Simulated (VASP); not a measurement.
# HgTe (P1) in VASP: a series of runs

HgTe is run at these levels: PBEsol; tasks: single point.

Everything below comes from runs of VASP 6.6.1. Logs are shortened: lines on timing, memory, paths and dates and some standing lists are left out, and cuts for length are marked.

### Step 1. The cell of the first run

The typed cell holds 6 atoms: a = 4.642 Å, b = 4.598 Å, c = 10.348 Å, α = 90.32°, β = 90.02°, γ = 120.17°.

### Step 2. Single point, PBEsol (atoms moved at random and the cell strained at random)

INCAR

```
SYSTEM = HgTe
ALGO = Normal
EDIFF = 1E-6
ENCUT = 520
GGA = PS
ISIF = 2
ISMEAR = 0
LASPH = .TRUE.
LCHARG = .FALSE.
LREAL = .FALSE.
LUSENCCL = .FALSE.
LWAVE = .FALSE.
NBANDS = 36
NELM = 100
PREC = Accurate
SIGMA = 0.02
```

KPOINTS

```
k-points
0
G
  6 6 4
  0 0 0
```

POSCAR

```
HgTe
1.0
    4.6424429264      0.0059962511     -0.0007900577
   -2.3160285574      3.9718876761     -0.0128835687
   -0.0017688822     -0.0343290411     10.3483959056
Hg Te
3 3
Direct
    0.2920638526      0.2804832855     -0.0052256170
   -0.0067127915      0.6882725867      0.6532619996
    0.7269363640     -0.0221242107      0.3383654017
    0.4869528383      0.4755015998      0.4779970441
   -0.0017552248      0.5183156589      0.1756623985
    0.4991542618     -0.0173562254      0.8372897504
```

Potentials or basis: VASP PAW PBE potentials, release 64 (Hg, Te).

Run with:

```sh
> cat potpaw_PBE.64/Hg/POTCAR potpaw_PBE.64/Te/POTCAR > POTCAR
> mpirun -np 1 vasp_std > vasp.out
```

OUTCAR:

```text
SYSTEM = HgTe
   EDIFF = 1E-6
   ENCUT = 520
   GGA = PS
   ISIF = 2
   ISMEAR = 0
   LASPH = .TRUE.
   LREAL = .FALSE.
   NELM = 100
   PREC = Accurate

 ion  position               nearest neighbor table
   1  0.292  0.280  0.995-   6 2.60   5 2.84   6 3.31   5 3.44   5 3.59   6 3.60
   2  0.993  0.688  0.653-   4 2.73   6 2.78   4 3.43   6 3.46   4 3.66   6 3.72
   3  0.727  0.978  0.338-   4 2.47   5 2.74   4 3.33   5 3.39   5 3.39   4 3.41
   4  0.487  0.476  0.478-   3 2.47   2 2.73   3 3.33   3 3.41   2 3.43   2 3.66
   5  0.998  0.518  0.176-   3 2.74   1 2.84   3 3.39   3 3.39   1 3.44   1 3.59
   6  0.499  0.983  0.837-   1 2.60   2 2.78   1 3.31   2 3.46   1 3.60   2 3.72

  LATTYP: Found a triclinic cell.
 ALAT       =     8.0272337998
 B/A-ratio  =     0.5783370688
 C/A-ratio  =     1.2891680067
 COS(alpha) =     0.0003453970
 COS(beta)  =     0.0035965785
 COS(gamma) =     0.8687923703

  Lattice vectors:

 A1 = (   6.9688572954,   3.9838801783,  -0.0144636841)
 A2 = (   4.6424429264,   0.0059962511,  -0.0007900577)
 A3 = (   0.0017688822,   0.0343290411, -10.3483959056)

Analysis of symmetry for initial positions (statically):
=====================================================================
 Subroutine PRICEL returns:
 Original cell was already a primitive cell.

 Routine SETGRP: Setting up the symmetry group for a
 triclinic supercell.

 Subroutine GETGRP returns: Found  1 space group operations
 (whereof  1 operations were pure point group operations)
 out of a pool of  2 trial point group operations.

The static configuration has the point symmetry C_1 .

Analysis of symmetry for dynamics (positions and initial velocities):
=====================================================================
 Subroutine PRICEL returns:
 Original cell was already a primitive cell.

 Routine SETGRP: Setting up the symmetry group for a
 triclinic supercell.

 Subroutine GETGRP returns: Found  1 space group operations
 (whereof  1 operations were pure point group operations)
 out of a pool of  2 trial point group operations.

The dynamic configuration has the point symmetry C_1 .

 Subroutine INISYM returns: Found  1 space group operations
 (whereof  1 operations are pure point group operations),
 and found     1 'primitive' translations

----------------------------------------------------------------------------------------

                                     Primitive cell

  volume of cell :     190.9584

  direct lattice vectors                    reciprocal lattice vectors
     4.642442926  0.005996251 -0.000790058     0.215241799  0.125510093  0.000453150
    -2.316028557  3.971887676 -0.012883569    -0.000324806  0.251582767  0.000834527
    -0.001768882 -0.034329041 10.348395906     0.000016028  0.000322798  0.096634408

  length of vectors
     4.642446866  4.597830573 10.348452997     0.249162639  0.251584361  0.096634948

  position of ions in fractional coordinates (direct lattice)
     0.292063853  0.280483285  0.994774383
     0.993287208  0.688272587  0.653262000
     0.726936364  0.977875789  0.338365402
     0.486952838  0.475501600  0.477997044
     0.998244775  0.518315659  0.175662399
     0.499154262  0.982643775  0.837289750

  ion indices of the primitive-cell ions
   primitive index   ion index
                 1           1
                 2           2
                 3           3
                 4           4
                 5           5
                 6           6

----------------------------------------------------------------------------------------

 KPOINTS: k-points

Automatic generation of k-mesh.
 Grid dimensions read from file:
 generate k-points for:    6    6    4

 Generating k-lattice:

  Cartesian coordinates                     Fractional coordinates (reciprocal lattice)
     0.035873633  0.020918349  0.000075525     0.166666667 -0.000000000  0.000000000
    -0.000054134  0.041930461  0.000139088     0.000000000  0.166666667  0.000000000
     0.000004007  0.000080700  0.024158602     0.000000000  0.000000000  0.250000000

  Length of vectors
     0.041527107  0.041930727  0.024158737

  Shift w.r.t. Gamma in fractional coordinates (k-lattice)
     0.000000000  0.000000000  0.000000000

 Subroutine IBZKPT returns following result:
 ===========================================

 Found     76 irreducible k-points:

 Following reciprocal coordinates:
            Coordinates               Weight
  0.000000  0.000000  0.000000      1.000000
  0.166667  0.000000  0.000000      2.000000
  0.333333  0.000000  0.000000      2.000000
  0.500000  0.000000  0.000000      1.000000
  0.000000  0.166667  0.000000      2.000000
  0.166667  0.166667  0.000000      2.000000
[... 16 lines left out ...]
  0.333333  0.000000  0.250000      2.000000
  0.500000  0.000000  0.250000      2.000000
 [... further k-points ...]
   k-points           NKPTS =     76   k-points in BZ     NKDIM =     76   number of bands    NBANDS=     36
   number of dos      NEDOS =    301   number of ions     NIONS =      6
   total plane-waves  NPLWV = 103680
   dimension x,y,z NGX =    36 NGY =   36 NGZ =   80
   dimension x,y,z NGXF=    72 NGYF=   72 NGZF=  160
   ions per type =               3   3
   NGX,Y,Z   is equivalent  to a cutoff of  12.89, 13.02, 12.85 a.u.
   NGXF,Y,Z  is equivalent  to a cutoff of  25.78, 26.03, 25.70 a.u.
 SYSTEM =  HgTe
   PREC   = accura    normal or accurate (medium, high low for compatibility)
   ISTART =      0    job   : 0-new  1-cont  2-samecut
   ICHARG =      2    charge: 1-file 2-atom 10-const
   ISPIN  =      1    spin polarized calculation?
   LNONCOLLINEAR =      F non collinear calculations
   LSORBIT =      F    spin-orbit coupling
   LASPH  =      T    aspherical Exc in radial PAW
   ENCUT  =  520.0 eV  38.22 Ry    6.18 a.u.   8.63  8.55 19.24*2*pi/ulx,y,z
   NELM   =    100;   NELMIN=  2; NELMDL= -5     # of ELM steps
   EDIFF  = 0.1E-05   stopping-criterion for ELM
   LREAL  =      F    real-space projection
   EDIFFG = 0.1E-04   stopping-criterion for IOM
   NSW    =      0    number of steps for IOM
   IBRION =     -1    ionic relax: 0-MD 1-quasi-New 2-CG
   NFREE  =      0    steps in history (QN), initial steepest desc. (CG)
   ISIF   =      2    stress and relaxation
   ISYM   =      2    0-nonsym 1-usesym 2-fastsym
   POTIM  = 0.5000    time-step for ionic-motion
   TEBEG  =    0.0;   TEEND  =   0.0 temperature during run
   PSTRESS=    0.0 pullay stress
   NELECT =      54.0000    total number of electrons
   NUPDOWN=      -1.0000    fix difference up-down
   EMIN   =  10.00;   EMAX   =-10.00  energy-range for DOS
   EFERMI =   0.00;   METHOD = LEGACY
   ISMEAR =     0;   SIGMA  =   0.02  broadening in eV -4-tet -1-fermi 0-gaus
   EFERMI_NEDOS =   21; number of points for ismear=-14 and -15
   IALGO  =     38    algorithm
   IMIX   =      4    mixing-type and parameters
     AMIX     =   0.40;   BMIX     =  1.00
     AMIX_MAG =   1.60;   BMIX_MAG =  1.00
  volume/ion in A,a.u.               =      31.83       214.78
  Fermi-wavevector in a.u.,A,eV,Ry     =   1.074550  2.030605 15.710064  1.154657
  Thomas-Fermi vector in A             =   2.210381
   LORBIT       =      0    0 simple, 1 ext, 2 COOP (PROOUT), +10 PAW based schemes
   GGA     = PS    functional components
   LHFCALC =     F    Hartree Fock is set to
   AEXX    =    0.0000 exact exchange contribution
   IVDW    =     0    specifies the selected vdW correction
   LEPSILON=     F    determine dielectric tensor
   LRPA    =     F    only Hartree local field effects (RPA)
 non-spin polarized calculation
 Gauss-broadening in eV      SIGMA  =   0.02
  energy-cutoff  :      520.00
  volume of cell :      190.96
 maximum number of plane-waves:      5178
 NGX is ok and might be reduce to    36
   NGX = 17   NGY = 17   NGZ = 39

 number of electron      53.9999998 magnetization

 Free energy of the ion-electron system (eV)
  ---------------------------------------------------
  ext. energy  EPLUGINS =         0.00000000
  ---------------------------------------------------
  free energy    TOTEN  =       -12.36235412 eV

  energy without entropy =      -12.36235412  energy(sigma->0) =      -12.36235412

 E-fermi :   3.4225     XC(G=0):  -9.3940

 val. band max:        3.3158060710   @ k =   0.0000   0.0000   0.5000
 cond. band min:       3.6360825131   @ k =   0.5000   0.0000   0.0000
 fundamental gap:      0.3202764421
 Fermi energy:         3.4225418313

 k-point     1 :       0.0000    0.0000    0.0000
  band No.  band energies     occupation
      1      -8.9430      2.00000
      2      -8.0713      2.00000
      3      -7.5389      2.00000
      4      -4.3690      2.00000
      5      -4.0810      2.00000
      6      -4.0129      2.00000
[... 28 lines left out ...]
     35       7.8471      0.00000
     36       8.3517      0.00000

 k-point     2 :       0.1667    0.0000    0.0000
  band No.  band energies     occupation
      1      -8.8255      2.00000
      2      -8.0248      2.00000
      3      -7.5039      2.00000
      4      -4.3527      2.00000
      5      -4.0696      2.00000
      6      -4.0322      2.00000
[... 28 lines left out ...]
     35       8.0991      0.00000
     36       8.6191      0.00000

 k-point     3 :       0.3333    0.0000    0.0000
  band No.  band energies     occupation
      1      -8.5643      2.00000
      2      -7.9285      2.00000
      3      -7.4394      2.00000
      4      -4.3052      2.00000
      5      -4.0795      2.00000
      6      -3.9976      2.00000
[... 28 lines left out ...]
     35       8.6327      0.00000
     36       9.3416      0.00000
[... 742 lines left out ...]
 k-point    23 :       0.3333    0.0000    0.2500
  band No.  band energies     occupation
      1      -8.5534      2.00000
      2      -7.9654      2.00000
      3      -7.4088      2.00000
      4      -4.3610      2.00000
      5      -4.0903      2.00000
      6      -3.9557      2.00000
[... 28 lines left out ...]
     35       8.7491      0.00000
     36       9.3696      0.00000

 k-point    24 :       0.5000    0.0000    0.2500
  band No.  band energies     occupation
      1      -8.4156      2.00000
      2      -7.8856      2.00000
      3      -7.4022      2.00000
      4      -4.3379      2.00000
      5      -4.0961      2.00000
      6      -3.9237      2.00000
[... 28 lines left out ...]
     35       8.9274      0.00000
     36       9.6089      0.00000

 [... further k-points ...]

------------------------ aborting loop because EDIFF is reached ----------------------------------------

  FORCE on cell =-STRESS in cart. coord.  units (eV):
  Direction    XX          YY          ZZ          XY          YZ          ZX
  --------------------------------------------------------------------------------------
  -------------------------------------------------------------------------------------
  Total       -0.9606562      2.5534322      0.4513785     -0.6081224     -2.6683965     -0.8300333
  in kB       -8.0600899     21.4237856      3.7871524     -5.1022630    -22.3883578     -6.9641387
  external PRESSURE =       5.7169494 kB  Pullay stress =       0.0000000 kB

 VOLUME and BASIS-vectors are now :
 -----------------------------------------------------------------------------
  energy-cutoff  :      520.00
  volume of cell :      190.96
      direct lattice vectors                 reciprocal lattice vectors
     4.642442926  0.005996251 -0.000790058     0.215241799  0.125510093  0.000453150
    -2.316028557  3.971887676 -0.012883569    -0.000324806  0.251582767  0.000834527
    -0.001768882 -0.034329041 10.348395906     0.000016028  0.000322798  0.096634408

 POSITION                                       TOTAL-FORCE (eV/Angst)
 -----------------------------------------------------------------------------------
      0.70452      1.08165     10.29047        -0.867654      0.683667      0.885839
      3.01606      2.71727      6.75056         0.208578     -0.027814      0.334169
      1.10937      3.87676      3.48837        -0.244240      2.013189     -1.640013
      1.15853      1.87515      4.93999         0.030569     -1.727624      1.742989
      3.43355      2.05865      1.81036         0.470667     -0.500067     -0.454363
      0.03998      3.87720      8.65155         0.402081     -0.441350     -0.868622
 -----------------------------------------------------------------------------------
    total drift:                                0.000008      0.000148      0.000190

  FREE ENERGIE OF THE ION-ELECTRON SYSTEM (eV)
  ---------------------------------------------------
  free  energy   TOTEN  =       -12.3623541213 eV

  energy  without entropy=      -12.3623541213  energy(sigma->0) =      -12.36235412
```

It took 2.9 min on 1 × NVIDIA H100 80GB with 1 thread of AMD EPYC 7R13 (Zen 3), shared host; peak memory 1.6 GiB.

Results:

* Free energy: -12.3624 eV
* Pressure: 0.6 GPa
* Largest force: 2.608 eV/Å
* Band gap on the k mesh: 0.32 eV (least direct gap 0.94 eV)

Forces in eV/Å, atoms in the order of the input:
```
Hg  -0.868  0.684  0.886
Hg   0.209 -0.028  0.334
Hg  -0.244  2.013 -1.640
Te   0.031 -1.728  1.743
Te   0.471 -0.500 -0.454
Te   0.402 -0.441 -0.869
```

Caveat: the cell differs from its parent crystal (atoms moved at random and the cell strained at random); the PAW data sets were made with another functional, which shifts forces and pressure a little; spin-orbit coupling is left out, which moves the levels of the heavy elements. A k mesh can miss the band edges.

(Continued in part 2 of 2.)
